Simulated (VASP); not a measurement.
# SrTl (Fm-3m) in VASP: single point with PBEsol

Aim: the single point of SrTl with PBEsol.

Everything below comes from runs of VASP 6.6.1. Logs are shortened: lines on timing, memory, paths and dates and some standing lists are left out, and cuts for length are marked.

**1. The cell of the first run**

The structure is cubic, space group Fm-3m (No. 225). The conventional cell has a = 6.400 Å, b = 6.400 Å, c = 6.400 Å, α = 90.00°, β = 90.00°, γ = 90.00°. Within 4.2 Å of Sr (site symmetry m-3m) lie 6 Tl at 3.20 Å. Tl (site symmetry m-3m) has 6 Sr at 3.20 Å within 4.2 Å.

**2. Single point, PBEsol**

INCAR

```
ALGO = Fast ; EDIFF = 1E-7
ENCUT = 520 ; GGA = PS
ISIF = 2 ; ISMEAR = 0
LASPH = True ; LCHARG = False
LREAL = False ; LWAVE = False
NBANDS = 18 ; NELM = 80
PREC = Accurate ; SIGMA = 0.15
```

KPOINTS

```
k-points
0
Gamma
  14 14 14
```

POSCAR

```
SrTl
1.0
    4.2669340277      1.0667335069      1.0667335069
    1.0667335069      4.2669340277      1.0667335069
    1.0667335069      1.0667335069      4.2669340277
Sr Tl
1 1
Direct
    0.0000000000      0.0000000000      0.0000000000
    0.5000000000      0.5000000000      0.5000000000
```

Potentials or basis: VASP PAW PBE potentials, release 64 (Sr_sv, Tl_d).

The run is started by

```sh
cat potpaw_PBE.64/Sr_sv/POTCAR potpaw_PBE.64/Tl_d/POTCAR > POTCAR
mpirun -np 1 vasp_std > vasp.out
```

OUTCAR:

```text
EDIFF = 1E-7
   ENCUT = 520
   GGA = PS
   ISIF = 2
   ISMEAR = 0
   LASPH = True
   LREAL = False
   NELM = 80
   PREC = Accurate

 ion  position               nearest neighbor table
   1  0.000  0.000  0.000-   2 3.20   2 3.20   2 3.20   2 3.20   2 3.20   2 3.20
   2  0.500  0.500  0.500-   1 3.20   1 3.20   1 3.20   1 3.20   1 3.20   1 3.20

  LATTYP: Found a face centered cubic cell.
 ALAT       =     6.4004010415

  Lattice vectors:

 A1 = (   4.2669340277,   1.0667335069,   1.0667335069)
 A2 = (   1.0667335069,   4.2669340277,   1.0667335069)
 A3 = (   1.0667335069,   1.0667335069,   4.2669340277)

Analysis of symmetry for initial positions (statically):
=====================================================================
 Subroutine PRICEL returns:
 Original cell was already a primitive cell.

 Routine SETGRP: Setting up the symmetry group for a
 face centered cubic supercell.

 Subroutine GETGRP returns: Found 48 space group operations
 (whereof 48 operations were pure point group operations)
 out of a pool of 48 trial point group operations.

The static configuration has the point symmetry O_h .

Analysis of symmetry for dynamics (positions and initial velocities):
=====================================================================
 Subroutine PRICEL returns:
 Original cell was already a primitive cell.

 Routine SETGRP: Setting up the symmetry group for a
 face centered cubic supercell.

 Subroutine GETGRP returns: Found 48 space group operations
 (whereof 48 operations were pure point group operations)
 out of a pool of 48 trial point group operations.

The dynamic configuration has the point symmetry O_h .

 Subroutine INISYM returns: Found 48 space group operations
 (whereof 48 operations are pure point group operations),
 and found     1 'primitive' translations

----------------------------------------------------------------------------------------

                                     Primitive cell

  volume of cell :      65.5483

  direct lattice vectors                    reciprocal lattice vectors
     4.266934028  1.066733507  1.066733507     0.260400349 -0.052080070 -0.052080070
     1.066733507  4.266934028  1.066733507    -0.052080070  0.260400349 -0.052080070
     1.066733507  1.066733507  4.266934028    -0.052080070 -0.052080070  0.260400349

  length of vectors
     4.525766979  4.525766979  4.525766979     0.270615981  0.270615981  0.270615981

  position of ions in fractional coordinates (direct lattice)
     0.000000000  0.000000000  0.000000000
     0.500000000  0.500000000  0.500000000

  ion indices of the primitive-cell ions
   primitive index   ion index
                 1           1
                 2           2

----------------------------------------------------------------------------------------

 KPOINTS: k-points

Automatic generation of k-mesh.
 Grid dimensions read from file:
 generate k-points for:   14   14   14

 Generating k-lattice:

  Cartesian coordinates                     Fractional coordinates (reciprocal lattice)
     0.018600025 -0.003720005 -0.003720005     0.071428571 -0.000000000 -0.000000000
    -0.003720005  0.018600025 -0.003720005    -0.000000000  0.071428571 -0.000000000
    -0.003720005 -0.003720005  0.018600025    -0.000000000 -0.000000000  0.071428571

  Length of vectors
     0.019329713  0.019329713  0.019329713

  Shift w.r.t. Gamma in fractional coordinates (k-lattice)
     0.000000000  0.000000000  0.000000000

 Subroutine IBZKPT returns following result:
 ===========================================

 Found    104 irreducible k-points:

 Following reciprocal coordinates:
            Coordinates               Weight
  0.000000  0.000000  0.000000      1.000000
  0.071429 -0.000000 -0.000000      8.000000
  0.142857 -0.000000 -0.000000      8.000000
  0.214286  0.000000  0.000000      8.000000
  0.285714 -0.000000 -0.000000      8.000000
  0.357143 -0.000000 -0.000000      8.000000
[... 16 lines left out ...]
  0.214286  0.142857  0.000000     24.000000
  0.285714  0.142857 -0.000000     24.000000
 [... further k-points ...]
   k-points           NKPTS =    104   k-points in BZ     NKDIM =    104   number of bands    NBANDS=     18
   number of dos      NEDOS =    301   number of ions     NIONS =      2
   total plane-waves  NPLWV =  46656
   dimension x,y,z NGX =    36 NGY =   36 NGZ =   36
   dimension x,y,z NGXF=    72 NGYF=   72 NGZF=   72
   ions per type =               1   1
   NGX,Y,Z   is equivalent  to a cutoff of  13.22, 13.22, 13.22 a.u.
   NGXF,Y,Z  is equivalent  to a cutoff of  26.45, 26.45, 26.45 a.u.
 SYSTEM =  unknown system
   PREC   = accura    normal or accurate (medium, high low for compatibility)
   ISTART =      0    job   : 0-new  1-cont  2-samecut
   ICHARG =      2    charge: 1-file 2-atom 10-const
   ISPIN  =      1    spin polarized calculation?
   LNONCOLLINEAR =      F non collinear calculations
   LSORBIT =      F    spin-orbit coupling
   LASPH  =      T    aspherical Exc in radial PAW
   ENCUT  =  520.0 eV  38.22 Ry    6.18 a.u.   8.41  8.41  8.41*2*pi/ulx,y,z
   NELM   =     80;   NELMIN=  2; NELMDL= -5     # of ELM steps
   EDIFF  = 0.1E-06   stopping-criterion for ELM
   LREAL  =      F    real-space projection
   EDIFFG = 0.1E-05   stopping-criterion for IOM
   NSW    =      0    number of steps for IOM
   IBRION =     -1    ionic relax: 0-MD 1-quasi-New 2-CG
   NFREE  =      0    steps in history (QN), initial steepest desc. (CG)
   ISIF   =      2    stress and relaxation
   ISYM   =      2    0-nonsym 1-usesym 2-fastsym
   POTIM  = 0.5000    time-step for ionic-motion
   TEBEG  =    0.0;   TEEND  =   0.0 temperature during run
   PSTRESS=    0.0 pullay stress
   NELECT =      23.0000    total number of electrons
   NUPDOWN=      -1.0000    fix difference up-down
   EMIN   =  10.00;   EMAX   =-10.00  energy-range for DOS
   EFERMI =   0.00;   METHOD = LEGACY
   ISMEAR =     0;   SIGMA  =   0.15  broadening in eV -4-tet -1-fermi 0-gaus
   EFERMI_NEDOS =   21; number of points for ismear=-14 and -15
   IALGO  =     68    algorithm
   IMIX   =      4    mixing-type and parameters
     AMIX     =   0.40;   BMIX     =  1.00
     AMIX_MAG =   1.60;   BMIX_MAG =  1.00
  volume/ion in A,a.u.               =      32.77       221.17
  Fermi-wavevector in a.u.,A,eV,Ry     =   1.154685  2.182039 18.140618  1.333298
  Thomas-Fermi vector in A             =   2.291320
   LORBIT       =      0    0 simple, 1 ext, 2 COOP (PROOUT), +10 PAW based schemes
   GGA     = PS    functional components
   LHFCALC =     F    Hartree Fock is set to
   AEXX    =    0.0000 exact exchange contribution
   IVDW    =     0    specifies the selected vdW correction
   LEPSILON=     F    determine dielectric tensor
   LRPA    =     F    only Hartree local field effects (RPA)
 non-spin polarized calculation
 RMM-DIIS sequential band-by-band and
 Gauss-broadening in eV      SIGMA  =   0.15
  energy-cutoff  :      520.00
  volume of cell :       65.55
 maximum number of plane-waves:      1807
 NGX is ok and might be reduce to    36
   NGX = 17   NGY = 17   NGZ = 17

 number of electron      23.0000001 magnetization

 Free energy of the ion-electron system (eV)
  ---------------------------------------------------
  ext. energy  EPLUGINS =         0.00000000
  ---------------------------------------------------
  free energy    TOTEN  =        -4.63058958 eV

  energy without entropy =       -4.60893906  energy(sigma->0) =       -4.61976432

 E-fermi :   4.2709     XC(G=0):  -9.4178

 val. band max:        4.2684485730   @ k =   0.5000   0.1429   0.0714
 cond. band min:       4.2714240718   @ k =   0.5000   0.3571  -0.0000
 fundamental gap:      0.0029754988
 Fermi energy:         4.2708960309

 k-point     1 :       0.0000    0.0000    0.0000
  band No.  band energies     occupation
      1     -31.2224      2.00000
      2     -13.2738      2.00000
      3     -13.2738      2.00000
      4     -13.2738      2.00000
      5      -7.6805      2.00000
      6      -7.6805      2.00000
[... 10 lines left out ...]
     17       8.2148      0.00000
     18       8.2148      0.00000

 k-point     2 :       0.0714   -0.0000   -0.0000
  band No.  band energies     occupation
      1     -31.2220      2.00000
      2     -13.2836      2.00000
      3     -13.2766      2.00000
      4     -13.2766      2.00000
      5      -7.6737      2.00000
      6      -7.6737      2.00000
[... 10 lines left out ...]
     17       8.7983      0.00000
     18       8.7983      0.00000

 k-point     3 :       0.1429   -0.0000   -0.0000
  band No.  band energies     occupation
      1     -31.2208      2.00000
      2     -13.3110      2.00000
      3     -13.2846      2.00000
      4     -13.2846      2.00000
      5      -7.6547      2.00000
      6      -7.6547      2.00000
[... 10 lines left out ...]
     17       9.7100      0.00000
     18       9.7101      0.00000

 k-point     4 :       0.2143    0.0000    0.0000
  band No.  band energies     occupation
      1     -31.2190      2.00000
      2     -13.3499      2.00000
      3     -13.2961      2.00000
      4     -13.2961      2.00000
      5      -7.6273      2.00000
      6      -7.6273      2.00000
[... 375 lines left out ...]
      4     -13.2849      2.00000
      5      -7.6736      2.00000
      6      -7.6311      2.00000
[... 10 lines left out ...]
     17       8.7149      0.00000
     18       8.9781      0.00000

 k-point    23 :       0.2143    0.1429    0.0000
  band No.  band energies     occupation
      1     -31.2190      2.00000
      2     -13.3485      2.00000
      3     -13.2933      2.00000
      4     -13.2920      2.00000
      5      -7.6641      2.00000
      6      -7.6122      2.00000
[... 10 lines left out ...]
     17       9.3722      0.00000
     18       9.7423      0.00000

 k-point    24 :       0.2857    0.1429   -0.0000
  band No.  band energies     occupation
      1     -31.2173      2.00000
      2     -13.3777      2.00000
      3     -13.3067      2.00000
      4     -13.3023      2.00000
      5      -7.6437      2.00000
      6      -7.5927      2.00000
[... 10 lines left out ...]
     17      10.0883      0.00000
     18      10.5270      0.00000

 [... further k-points ...]

------------------------ aborting loop because EDIFF is reached ----------------------------------------

  FORCE on cell =-STRESS in cart. coord.  units (eV):
  Direction    XX          YY          ZZ          XY          YZ          ZX
  --------------------------------------------------------------------------------------
  -------------------------------------------------------------------------------------
  Total        2.1019949      2.1019949      2.1019949     -0.0000000     -0.0000000     -0.0000000
  in kB       51.3784101     51.3784101     51.3784101     -0.0000000     -0.0000000     -0.0000000
  external PRESSURE =      51.3784101 kB  Pullay stress =       0.0000000 kB

 VOLUME and BASIS-vectors are now :
 -----------------------------------------------------------------------------
  energy-cutoff  :      520.00
  volume of cell :       65.55
      direct lattice vectors                 reciprocal lattice vectors
     4.266934028  1.066733507  1.066733507     0.260400349 -0.052080070 -0.052080070
     1.066733507  4.266934028  1.066733507    -0.052080070  0.260400349 -0.052080070
     1.066733507  1.066733507  4.266934028    -0.052080070 -0.052080070  0.260400349

 POSITION                                       TOTAL-FORCE (eV/Angst)
 -----------------------------------------------------------------------------------
      0.00000      0.00000      0.00000        -0.000000      0.000000      0.000000
      3.20020      3.20020      3.20020         0.000000     -0.000000     -0.000000
 -----------------------------------------------------------------------------------
    total drift:                                0.000000      0.000000      0.000000

  FREE ENERGIE OF THE ION-ELECTRON SYSTEM (eV)
  ---------------------------------------------------
  free  energy   TOTEN  =        -4.6305895817 eV

  energy  without entropy=       -4.6089390582  energy(sigma->0) =       -4.61976432
```

Wall time 3.8 min (1 thread of Intel Xeon Platinum 8259CL at 2.50GHz (Skylake/Cascade Lake), shared host); peak memory 0.3 GiB.

What came out:

| Quantity | Value |
| --- | --- |
| Free energy | -4.6306 eV |
| Pressure | 5.1 GPa |
| Band gap on the k mesh | zero (an odd number of electrons rules out a gap without spin polarisation) |

Caveat: the cell stands under pressure; the PAW data sets were made with another functional, which shifts forces and pressure a little; spin-orbit coupling is left out, which moves the levels of the heavy elements.
